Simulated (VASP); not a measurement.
## ZrC: energy above the fitted minimum against volume, fitted and tested on a withheld row

System: ZrC, 1 Zr and 1 C in the cell, space group Fm-3m. From the study “ZrC: structure and properties in VASP”.

Method: AM05; plane waves and PAW (Zr_sv, C); Birch-Murnaghan fit, AM05; plane waves and PAW (VASP 6.6.1). Spin-orbit coupling is left out; it would split some degenerate bands. The k-sampling is coarse for a metal, so the Fermi level, pressures and the shape of the cell carry errors. No search among competing phases was made, and a listed structure need not be the one stable at ambient conditions. All values are for a static lattice at zero temperature.

The table, with one value held back:

```csv
volume (Å³/atom),energy above the fitted minimum (eV/atom)
11.941,0.03758
12.195,0.01625
12.449,0.00399
12.703,0.00001
12.957,0.00348
13.211,0.01376
13.465,?
```

Fit the rows given and predict the energy above the fitted minimum at volume = 13.465 Å³/atom.

**Law.** Energy against volume follows the Birch–Murnaghan form, which is a polynomial in the Eulerian strain: third order, a cubic in t = (V/12.703)^(−2/3) − 1. In symbols, E = c0 + c1 t + c2 t² + c3 t³, with energy above the fitted minimum in eV/atom.

**Fit.** Least squares on 6 rows gives c0 = 9.4412e-7, c1 = 0.0102896, c2 = 21.0232 and c3 = -1.59527.

| volume (Å³/atom) | t | computed | fit | computed − fit |
| --- | --- | --- | --- | --- |
| 11.941 | 0.042102 | 0.03758 | 0.037581 | -0.000001 |
| 12.195 | 0.027582 | 0.01625 | 0.016245 | 0.000005 |
| 12.449 | 0.013556 | 0.00399 | 0.004000 | -0.000010 |
| 12.703 | 0 | 0.00001 | 0.000001 | 0.000009 |
| 12.957 | -0.013112 | 0.00348 | 0.003484 | -0.000004 |
| 13.211 | -0.025802 | 0.01376 | 0.013759 | 0.000001 |

The slope vanishes at t = -2.45e-4, so the minimum lies at V = 12.703 × (1 + t)^(−3/2) = 12.71 Å³/atom. There B = V d²E/dV² = (4/9)(1 + t)² (d²E/dt²) / V = 236 GPa.

**Prediction.** At volume = 13.465 Å³/atom, t = -0.038093, so the law predicts 0.030203 eV/atom. The computed value is 0.03018 eV/atom, 0.000023 below the prediction. The row lies beyond the fitted rows, so this is an extrapolation. The miss is 3.7 times the rms residual of the fit, 0.000006.

Wall times in the study that this comes from, which may hold more runs than are used here (VASP, AM05, ZrC, 2 atoms, cutoff 520 eV), all on 2 MPI ranks of Intel Xeon 6975P-C (Granite Rapids), shared host:

| run | k-mesh | runs | wall time |
| --- | --- | --- | --- |
| cell relaxation | 8×8×8 | 2 | 5.4 to 13 s each |
| SCF | 8×8×8 | 5 | 3.6 to 5.4 s each |
| SCF and bands | 8×8×8 | 1 | 17 s |
| SCF and DOS | 12×12×12 | 1 | 11 s |

[Lines on the potential files, build, host, timing and source positions are cut from VASP's logs without a mark.]

[Logs are printed without paths, hosts, clocks, repeated set-up lines and the standing remarks that a program may print on its own settings, such as how far it seeks lower states.]

[Hosts, paths, dates, database ids (printed as entryN), source tags and the programs' standing remarks are cut or masked in the printed files.]

[A measured line is paired with the nearest computed mode of its activity, which favours agreement.]

[In band tables of VASP the shares of atoms and orbitals are scaled to a sum of 1 inside the atoms' spheres.]
